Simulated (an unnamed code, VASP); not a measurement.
# SnS: VASP beside the unnamed code

Wanted: the spread between two codes on one cell, functional and k mesh. Of the first pair: The structure shown is the end of the unnamed-code relaxation below.

Method: plane waves, with VASP 6.6.1 beside it; PBEsol with D3(BJ), in the unnamed code.

### 1. Set-up

Symmetry: Pnma, No. 62, orthorhombic system. Conventional cell: a = 11.034 Å, b = 3.974 Å, c = 4.204 Å, α = 90.00°, β = 90.00°, γ = 90.00°. Nearest to S lie 5 Sn at 2.63 to 3.17 Å. Nearest to Sn lie 5 S at 2.63 to 3.17 Å. Farther neighbours and most contacts between anions are not listed.

### 2. The unnamed code: relaxation, PBEsol with D3(BJ)

The unnamed code runs on its PAW soft_1 files.

This run makes the geometry at which the two programs are then compared.

The input, input.yaml:

```yaml
crystal:
  lattice:
    - [11.0399323661, 0.0, 0.0]
    - [0.0, 3.9897417935, 0.0]
    - [0.0, 0.0, 4.1853245493]
  atoms:
    - { symbol: S, position: [0.8546227331, 0.25, 0.4753297701] }
    - { symbol: S, position: [0.6453772669, 0.75, 0.9753297701] }
    - { symbol: S, position: [0.3546227331, 0.25, 0.0246702299] }
    - { symbol: S, position: [0.1453772669, 0.75, 0.5246702299] }
    - { symbol: Sn, position: [0.1175063243, 0.25, 0.1002275061] }
    - { symbol: Sn, position: [0.3824936757, 0.75, 0.6002275061] }
    - { symbol: Sn, position: [0.6175063243, 0.25, 0.3997724939] }
    - { symbol: Sn, position: [0.8824936757, 0.75, 0.8997724939] }
kpoints:
  mp_grid: { grid: [4, 8, 8] }
hamiltonian:
  xc: pbesol
  dispersion: d3bj
  pseudopotentials: { kind: paw, paw: { folder: soft_1 }, xc_functional: pbe }
scf:
  occupations: { method: gaussian, width: 0.02 }
output:
  forces: true
  stress: true
  eigenvalues: true
relax:
  adjacent_minimum: "off"
  f_tol: 0.001
  max_steps: 60
  cell: { stress_tol: 0.01, fix: [volume] }
```

On the command line:

```bash
$ dft run input.yaml --threads 4 --pin off --max-ram 16384MiB --backend cpu --events-out ev --progress --plain --runs-dir out
```

Numbers of over 12 decimals in the logs are rounded to 6 here.

What it wrote:

```text
Engine: dft, x86_64-unknown-linux-gnu
Pseudopotentials: kind: paw
Pseudopotential: S, paw, valence charge 6, recommended cutoff 420 eV (normal), soft_1/S.paw
Pseudopotential: Sn, paw, valence charge 14, recommended cutoff 420 eV (normal), soft_1/Sn.paw
Functional definition: PBEsol
  exchange = pbesol_x
  correlation = pbesol_c
Crystal: 8 atoms, lattice volume = 184.349 Å³
Basis set: ecut = 420 eV, 3605 PW (Γ), exchange–correlation on 150×54×60 points (8 copies of the dense FFT grid, shifted against one another)
Bands: 48, of which v1, the nominal top of the filled ones, is band 40 counted from 1 (39 counted from 0)
Symmetry: 8 space group operations
Space group: Pnma (ITA 62), of the structure as read, at distance tolerance 5.7e-5 Å
k-points: 75 of 256
Non-local potential: S, projectors of the file, l = 0: 2, l = 1: 2, l = 2: 1
Non-local potential: Sn, projectors of the file, l = 0: 2, l = 1: 2, l = 2: 2, l = 3: 1
PAW form: soft (Blöchl's): semilocal exchange-correlation on the pseudo side does not see the compensation charge
PAW frozen core: S, regenerated for the run's functional, and the local potential with it (the file was generated under x = pbe(κ = 0.804, μ = 0.219515), c = pbe(β = 0.066725))
PAW frozen core: Sn, regenerated for the run's functional, and the local potential with it (the file was generated under x = pbe(κ = 0.804, μ = 0.219515), c = pbe(β = 0.066725))
PAW one-centre angular grid: S, 110 points (default); XC on 64 Gauss nodes
PAW one-centre angular grid: Sn, 590 points (default); XC on 64 Gauss nodes
Initial density: superposition of atomic densities (chi_scale 0.1, normalization cell, long waves kept (reshape's long-wave potential 0.02 eV rms))
Initial wavefunctions: pseudopotential atomic-orbital guess
Functional: x = pbesol(κ = 0.804, μ = 0.123457), c = pbesol(β = 0.046)
SCF iter   1: F=—  HF=-27345.648612 eV  |F-HF|=—  |Δ(HF+E_count)|=         —  Δρ=2.14e-2  dr2=9.53e-1  ethr=3.10e-3  ⟨swp⟩=7.7  Hψ=15325  notcnv=0
preconditioner: auto → Resta (q_TF=auto, 2.374 Å⁻¹)  ε∞=3.2  [insulator: Δε(μ)=0.726 eV  Ē_g=16.328 eV  σ=0.020 eV  W_gap=1.00  n_scr=48 (ndim 8)  ℏωp=24.5 eV  f_vac=0.000  D(μ)=0.00/eV (n_scr^D=0)  ε∞_Penn≈3.2]
SCF iter   2: F=—  HF=-27345.456618 eV  |F-HF|=—  |Δ(HF+E_count)|=   1.92e-1  Δρ=1.12e-2  dr2=2.07e-1  ethr=1.19e-3  ⟨swp⟩=3.4  Hψ=7380  notcnv=0  defer=212
SCF iter   3: F=—  HF=-27345.428624 eV  |F-HF|=—  |Δ(HF+E_count)|=   2.80e-2  Δρ=2.44e-3  dr2=9.72e-3  ethr=2.59e-4  ⟨swp⟩=3.0  Hψ=6528  notcnv=0  defer=212
SCF iter   4: F=—  HF=-27345.429175 eV  |F-HF|=—  |Δ(HF+E_count)|=   5.52e-4  Δρ=3.55e-4  dr2=2.22e-4  ethr=1.22e-5  ⟨swp⟩=2.8  Hψ=5341  notcnv=0  defer=212
SCF iter   5: F=—  HF=-27345.429317 eV  |F-HF|=—  |Δ(HF+E_count)|=   1.42e-4  Δρ=1.08e-4  dr2=1.99e-5  ethr=2.78e-7  ⟨swp⟩=2.7  Hψ=6459  notcnv=0  defer=212
SCF iter   6: F=—  HF=-27345.429332 eV  |F-HF|=—  |Δ(HF+E_count)|=   1.48e-5  Δρ=2.01e-5  dr2=1.32e-6  ethr=2.49e-8  ⟨swp⟩=2.0  Hψ=5027  notcnv=0  defer=212
SCF iter   7: F=—  HF=-27345.429332 eV  |F-HF|=—  |Δ(HF+E_count)|=   1.62e-8  Δρ=6.94e-6  dr2=1.35e-7  ethr=1.25e-10  ⟨swp⟩=13.1  Hψ=19849  notcnv=0
SCF iter   8: F=-27345.429332 eV  HF=-27345.429332 eV  |F-HF|=5.64e-10  |Δ(HF+E_count)|=   2.74e-9  Δρ=2.09e-6  dr2=7.52e-9  ethr=1.25e-10  ⟨swp⟩=5.0  Hψ=12516  notcnv=0
SCF 1 converged in 8 iterations: F = -27345.429332 eV  dr2 = 7.52e-9
  greatest PAW one-centre occupation: 0.992 electrons in one spin orbital (limit 2), on the Sn atom at site 6 (counted from 0), in its partial waves of l = 2
relax step   1: F+E_penalty+E_count = -27345.42933166 eV  Δ(F+E_penalty+E_count) = +0.000e0 eV  max|allowed force component| = 9.131e-2 eV/Å  Δτ_max = 0.0000 Å  P = -2.117 GPa  Ω = 184.349 Å³  fix = [volume]  reactions: volume -2.117 GPa  (8 SCF iters, dr2 threshold 1.00e-7 eV, accepted)
[...]
relax step   6: F+E_penalty+E_count = -27345.43421749 eV  Δ(F+E_penalty+E_count) = -6.597e-5 eV  max|allowed force component| = 1.318e-3 eV/Å  Δτ_max = 0.0030 Å  P = -1.677 GPa  Ω = 184.349 Å³  energy of the carried Pulay correction = -3.266e-18 eV  fix = [volume]  reactions: volume -1.677 GPa  (4 SCF iters, dr2 threshold 7.90e-9 eV, accepted)
[...]
relax step   7: F+E_penalty+E_count = -27345.43422225 eV  Δ(F+E_penalty+E_count) = -4.758e-6 eV  max|allowed force component| = 2.562e-4 eV/Å  Δτ_max = 0.0007 Å  P = -1.677 GPa  Ω = 184.349 Å³  energy of the carried Pulay correction = -3.266e-18 eV  fix = [volume]  reactions: volume -1.677 GPa  (4 SCF iters, dr2 threshold 4.60e-10 eV, accepted)
[...]
relax step   8: F+E_penalty+E_count = -27345.43422527 eV  Δ(F+E_penalty+E_count) = -3.014e-6 eV  max|allowed force component| = 2.574e-4 eV/Å  Δτ_max = 0.0000 Å  P = -1.676 GPa  Ω = 184.349 Å³  fix = [volume]  reactions: volume -1.676 GPa  stress off target by 2.20e-3 GPa on what of the cell is left free  SCF on the basis re-selected at this cell (its energy is not comparable with the rows above)  (6 SCF iters)
basis re-selected at this cell: Δ(F+E_penalty+E_count) = -3.014e-6 eV, ΔP = +0.000 GPa vs the last step (what re-selecting the basis moved, of the pressure what is left beyond the Pulay correction that the steps carried, after the strain that the cell walked since its last selection, with what the two solves' SCF thresholds leave and, on support functions, any second-order correction that the steps lacked; it is no m [...]
SCF converged after 6 iterations
Free energy (F): -27345.434225 eV
Harris-Foulkes:  -27345.434225 eV  (|F-HF|=7.28e-12)
Internal energy: -27345.434225 eV  (E = F + TS)
E sigma→0 (E₀):  -27345.434225 eV
Fermi energy:    9.257518 eV
--- Per-component energies (eV) ---
  E_band       = -359.542626
  E_kinetic    = 1089.751029
  E_local      = -4773.275387  (includes V_loc(G=0)·N_el)
  E_nonlocal   = 727.912993
  E_hartree    = 2287.168688
  E_xc         = -851.937230
  E_vxc        = -652.781611  (∫ρ·V_xc dr)
  E_paw        = -19548.161041  (= ΣΔE_a)
  E_vpaw       = -1325.488192  (= ΣTr[D̂ρ^β])
  E_aug_tail   = 0.001157  (compensation charges beyond the density's cutoff)
  E_ewald      = -6275.706961
  E_disp       = -2.574630  (pairwise vdW)
  E_core_change = 1.387156  (= ΣΔE_core)
  E_smearing   = -0.000000  (= −TS)
  E_closure    = 0.000000  (closes the sum)
  Σ components = -27345.434225   (vs F -27345.434225, Δ=0.00e0)
--- Forces (eV/Å), atoms counted from 1 ---
  atom   1  S     -0.00025745     0.00000000    -0.00005014
  atom   2  S      0.00025745     0.00000000    -0.00005014
  atom   3  S     -0.00025745     0.00000000     0.00005014
  atom   4  S      0.00025745     0.00000000     0.00005014
  atom   5  Sn    -0.00016050     0.00000000     0.00016941
  atom   6  Sn     0.00016050     0.00000000     0.00016941
  atom   7  Sn    -0.00016050     0.00000000    -0.00016941
  atom   8  Sn     0.00016050     0.00000000    -0.00016941
  max |Σ_I F_I| component: 0.00e0 eV/Å
--- Stress (GPa, compression-positive) ---
       -1.676647       0.000000      -0.000000
       -0.000000      -1.674137       0.000000
       -0.000000       0.000000      -1.678237
  P = ⅓ Tr σ = -1.6763 GPa (-16.763 kbar)
--- Band table (eV; the first three rows and the last of 75) ---
  k-point 0: bands = [... 36 lower, 6.8845, 7.5871, 8.0533, 8.1972, 9.5919, 11.8615, 11.9166, 12.0383, ... 4 higher]
  k-point 1: bands = [... 36 lower, 6.9236, 7.8816, 7.9535, 8.2297, 9.6525, 11.3456, 11.9896, 12.1101, ... 4 higher]
  k-point 2: bands = [... 36 lower, 7.5494, 7.7558, 8.1924, 8.6200, 10.0326, 10.3168, 11.2517, 11.3819, ... 4 higher]
  k-point 74: bands = [... 36 lower, 7.0980, 7.0980, 7.0980, 7.0980, 11.4066, 11.4066, 11.4066, 11.4066, ... 4 higher]
--- Relaxed structure (7 steps of the walk, 6 accepted, 1 SCFs on fresh bases) ---
  F+E_penalty+E_count = -27345.43422527 eV   max|allowed force component| = 2.574e-4 eV/Å   (the final SCF, on the basis selected at the relaxed cell)
  cell:  # Å, volume = 184.3488 Å³
    - [11.033620, 0.0, 0]
    - [0.0, 3.974164, 0]
    - [0, 0, 4.204133]
  atoms:
    - { symbol: S, position: [0.853925, 0.25, 0.475244] }
    - { symbol: S, position: [0.646075, 0.750000, 0.975244] }
    - { symbol: S, position: [0.353925, 0.25, 0.024756] }
    - { symbol: S, position: [0.146075, 0.750000, 0.524756] }
    - { symbol: Sn, position: [0.117892, 0.25, 0.106517] }
    - { symbol: Sn, position: [0.382108, 0.750000, 0.606517] }
    - { symbol: Sn, position: [0.617892, 0.25, 0.393483] }
    - { symbol: Sn, position: [0.882108, 0.750000, 0.893483] }
```

Elapsed: 25 s, on 4 threads of AMD EPYC 9R45 (Zen 5), shared host; peak memory 0.89 GiB.

The column dr2 measures how far the density is from self-consistency, as an energy; F and HF (Harris–Foulkes) agree once it is small.

### 3. VASP: single point, PBEsol with D3(BJ), cell relaxed in part, pair 1

The same cell, functional, mesh and smearing now go to VASP, with its own data sets.

Lines of VASP's logs that name or quote its potential files are left out.

The input, INCAR:

```
SYSTEM = SnS
PREC = Accurate
ENCUT = 500
EDIFF = 1E-06
NELM = 120
ISMEAR = 0
SIGMA = 0.02
LREAL = .FALSE.
ALGO = Normal
GGA = PS
IVDW = 12
NBANDS = 49
LORBIT = 11
LWAVE = .FALSE.
LCHARG = .FALSE.
ISIF = 2
LASPH = .TRUE.
GGA_COMPAT = .FALSE.
EFERMI = MIDGAP
KPAR = 2
```

The input, POSCAR:

```
SnS
1.0
   11.0336203723      0.0000000000      0.0000000000
    0.0000000000      3.9741643737      0.0000000000
    0.0000000000      0.0000000000      4.2041333275
S Sn
4 4
Direct
    0.8539248629      0.2500000000      0.4752438424
    0.6460751371      0.7500000000      0.9752438424
    0.3539248629      0.2500000000      0.0247561576
    0.1460751371      0.7500000000      0.5247561576
    0.1178919808      0.2500000000      0.1065174794
    0.3821080192      0.7500000000      0.6065174794
    0.6178919808      0.2500000000      0.3934825206
    0.8821080192      0.7500000000      0.8934825206
```

The input, KPOINTS:

```
Automatic mesh
0
Gamma
4 8 8
0 0 0
```

The projector-augmented-wave data sets are S and Sn_d (PBE family, release 64).

On the command line:

```bash
$ mpirun -np 2 vasp_std
```

What it wrote:

```text
[banner, memory and clock lines left out]
running    2 mpi-ranks, on    1 nodes
 distrk:  each k-point on    1 cores,    2 groups
 distr:  one band on    1 cores,    1 groups

 POSCAR found type information on POSCAR S Sn
 POSCAR found :  2 types and       8 ions
|                                                                             |
|               ----> ADVICE to this user running VASP <----                  |
|                                                                             |
|     You enforced a specific xc type in the INCAR file but a different       |
|     [... a line on the potential file left out ...]
|     I HOPE YOU KNOW WHAT YOU ARE DOING!                                     |
|                                                                             |

 LDA part: xc-table for (Slater+PW92), standard interpolation
 POSCAR, INCAR and KPOINTS ok, starting setup
 FFT: planning ... GRIDC
 FFT: planning ... GRID_SOFT
 FFT: planning ... GRID
 WAVECAR not read
 entering main loop
       N       E                     dE             d eps       ncg     rms          rms(c)
DAV:   1     0.892505371959E+03    0.89251E+03   -0.36231E+04  7857   0.218E+03
DAV:   2     0.120996152791E+03   -0.77151E+03   -0.74801E+03  7390   0.623E+02
DAV:   3    -0.279882661570E+02   -0.14898E+03   -0.14200E+03  8729   0.212E+02
DAV:   4    -0.389807993583E+02   -0.10993E+02   -0.10796E+02  8778   0.576E+01
DAV:   5    -0.394274127748E+02   -0.44661E+00   -0.44530E+00  9090   0.120E+01    0.119E+01
DAV:   6    -0.384087200731E+02    0.10187E+01   -0.21333E+00 10287   0.795E+00    0.773E+00
DAV:   7    -0.383968358995E+02    0.11884E-01   -0.84817E-01 10030   0.361E+00    0.195E+00
DAV:   8    -0.383800289735E+02    0.16807E-01   -0.11859E-01 10090   0.211E+00    0.497E-01
DAV:   9    -0.383801693685E+02   -0.14040E-03   -0.12189E-02  8953   0.607E-01    0.120E-01
DAV:  10    -0.383801936590E+02   -0.24290E-04   -0.92402E-04 10332   0.165E-01    0.772E-02
DAV:  11    -0.383802231627E+02   -0.29504E-04   -0.21879E-04 10053   0.797E-02    0.291E-02
DAV:  12    -0.383802178531E+02    0.53096E-05   -0.37836E-05  9791   0.337E-02    0.890E-03
DAV:  13    -0.383802187911E+02   -0.93799E-06   -0.31810E-06  6896   0.934E-03
   1 F= -.40954112E+02 E0= -.40954112E+02  d E =-.110670-122
```

Hardware: 2 MPI ranks of Intel Xeon Platinum 8375C at 2.90GHz (Ice Lake), shared host.

OUTCAR, selected parts (step 3):

```text
ion  position               nearest neighbor table
   1  0.854  0.250  0.475-   7 2.63   8 2.67   8 2.67   8 3.17   8 3.17
   2  0.646  0.750  0.975-   8 2.63   7 2.67   7 2.67   7 3.17   7 3.17
   3  0.354  0.250  0.025-   5 2.63   6 2.67   6 2.67   6 3.17   6 3.17
   4  0.146  0.750  0.525-   6 2.63   5 2.67   5 2.67   5 3.17   5 3.17
   5  0.118  0.250  0.107-   3 2.63   4 2.67   4 2.67   4 3.17   4 3.17   8 3.39   8 3.39
   6  0.382  0.750  0.607-   4 2.63   3 2.67   3 2.67   3 3.17   3 3.17   7 3.39   7 3.39
   7  0.618  0.250  0.393-   1 2.63   2 2.67   2 2.67   2 3.17   2 3.17   6 3.39   6 3.39
   8  0.882  0.750  0.893-   2 2.63   1 2.67   1 2.67   1 3.17   1 3.17   5 3.39   5 3.39

  LATTYP: Found a simple orthorhombic cell.
 ALAT       =     3.9741643737
 B/A-ratio  =     1.0578659895
 C/A-ratio  =     2.7763371956

 Subroutine GETGRP returns: Found  8 space group operations
 (whereof  2 operations were pure point group operations)

The static configuration has the point symmetry S_2 .
 The point group associated with its full space group is D_2h.

 Found     75 irreducible k-points:

   k-points           NKPTS =     75   k-points in BZ     NKDIM =     75   number of bands    NBANDS=     49

   dimension x,y,z NGX =    80 NGY =   30 NGZ =   32
   dimension x,y,z NGXF=   160 NGYF=   60 NGZF=   64

   ENCUT  =  500.0 eV  36.75 Ry    6.06 a.u.  20.12  7.25  7.67*2*pi/ulx,y,z

   NELECT =      80.0000    total number of electrons

 k-points in reciprocal lattice and weights: Automatic mesh
   0.00000000  0.00000000  0.00000000       0.004
   0.25000000  0.00000000  0.00000000       0.008
   0.50000000  0.00000000  0.00000000       0.004
   0.00000000  0.12500000  0.00000000       0.008
   0.25000000  0.12500000  0.00000000       0.016
   0.50000000  0.12500000  0.00000000       0.008
   0.00000000  0.25000000  0.00000000       0.008
   0.25000000  0.25000000  0.00000000       0.016
   0.50000000  0.25000000  0.00000000       0.008
[...]
0.25000000  0.50000000  0.50000000       0.008
   0.50000000  0.50000000  0.50000000       0.004

 average (electrostatic) potential at core
       1 -84.7908       2 -84.7908       3 -84.7908       4 -84.7908       5 -99.9095
       6 -99.9095       7 -99.9095       8 -99.9095

 E-fermi :   7.0538

 k-point     1 :       0.0000    0.0000    0.0000
  band No.  band energies     occupation
    ...
     36       4.4544      2.00000
     37       4.6760      2.00000
     38       5.3924      2.00000
     39       5.8500      2.00000
     40       5.9944      2.00000
     41       7.3850      0.00000
     42       9.6630      0.00000
     43       9.7146      0.00000
     44       9.8329      0.00000
     45      10.1423      0.00000
    ...

 k-point     2 :       0.2500    0.0000    0.0000
  band No.  band energies     occupation
    ...
     36       4.3558      2.00000
     37       4.6047      2.00000
     38       4.7517      2.00000
     39       5.8899      2.00000
     40       5.9938      2.00000
     41       8.2002      0.00000
     42       9.4289      0.00000
     43       9.5096      0.00000
     44      10.0038      0.00000
     45      10.4296      0.00000
    ...

 k-point     3 :       0.5000    0.0000    0.0000
  band No.  band energies     occupation
    ...
     36       4.2086      2.00000
     37       4.4136      2.00000
     38       4.4136      2.00000
     39       5.9608      2.00000
     40       5.9608      2.00000
     41       9.3063      0.00000
     42       9.3063      0.00000
     43       9.4872      0.00000
     44       9.4872      0.00000
     45      10.7655      0.00000
    ...

 Edisp (eV)   -2.57389

  Total      -1.96582    -1.94822    -1.91840     0.00000    -0.00000     0.00000
  in kB     -17.08494   -16.93203   -16.67286     0.00000    -0.00000     0.00000
  external pressure =      -16.90 kB  Pullay stress =        0.00 kB

  energy-cutoff  :      500.00
  volume of cell :      184.35
      direct lattice vectors                 reciprocal lattice vectors
    11.033620372  0.000000000  0.000000000     0.090632083  0.000000000  0.000000000
     0.000000000  3.974164374  0.000000000     0.000000000  0.251625224  0.000000000
     0.000000000  0.000000000  4.204133328     0.000000000  0.000000000  0.237861153

 POSITION                                       TOTAL-FORCE (eV/Angst)
 -----------------------------------------------------------------------------------
      9.42188      0.99354      1.99799         0.001981     -0.000000     -0.005906
      7.12855      2.98062      4.10006        -0.001981      0.000000     -0.005906
      3.90507      0.99354      0.10408         0.001981      0.000000      0.005906
      1.61174      2.98062      2.20614        -0.001981      0.000000      0.005906
      1.30078      0.99354      0.44781        -0.007092     -0.000000     -0.007520
      4.21603      2.98062      2.54988         0.007092      0.000000     -0.007520
      6.81759      0.99354      1.65425        -0.007092     -0.000000      0.007520
      9.73285      2.98062      3.75632         0.007092     -0.000000      0.007520
 -----------------------------------------------------------------------------------
    total drift:                               -0.000000     -0.000000      0.000000

  FREE ENERGIE OF THE ION-ELECTRON SYSTEM (eV)
  ---------------------------------------------------
  free  energy   TOTEN  =       -40.9541115281 eV

  energy  without entropy=      -40.9541115281  energy(sigma->0) =      -40.95411153

 total charge
# of ion       s       p       d       tot
------------------------------------------
    1        1.350   2.321   0.000   3.670
    2        1.350   2.321   0.000   3.670
    3        1.350   2.321   0.000   3.670
    4        1.350   2.321   0.000   3.670
    5        1.336   0.761  10.017  12.113
    6        1.336   0.761  10.017  12.113
    7        1.336   0.761  10.017  12.113
    8        1.336   0.761  10.017  12.113
--------------------------------------------------
tot         10.744  12.325  40.066  63.135

[... 3 further parts left out ...]
```

The run ends at a pressure of -1.69 GPa, with forces up to 0.010 eV/Å.

### 4. Side by side

Known differences besides the potentials themselves: the cutoff is 420 eV in the unnamed code and 500 eV in VASP; the unnamed code makes its cores anew for this functional, VASP keeps those of its PBE data sets; the unnamed code's pressure holds a Pulay correction, VASP's none. Total energies have different zeros and are not compared.

Both answers:

| quantity | unnamed code | VASP | difference |
| --- | --- | --- | --- |
| pressure (GPa) | -1.68 | -1.69 | +0.01 |
| gap on the k mesh (eV) | 0.669 | 0.662 | +0.007 |

The largest component of a force difference here is 8 meV/Å. A gap on the mesh is an upper bound, since the band edges may lie between its points.

(Part 1 of 2 ends here.)

[Lines on the potential files, build, host, timing and source positions are cut from VASP's logs without a mark.]

[Logs are printed without paths, hosts, clocks, repeated set-up lines and the standing remarks that a program may print on its own settings, such as how far it seeks lower states.]

[Hosts, paths, dates, database ids (printed as entryN), source tags and the programs' standing remarks are cut or masked in the printed files.]

[VASP runs that did not converge can be left out without a line of their own.]
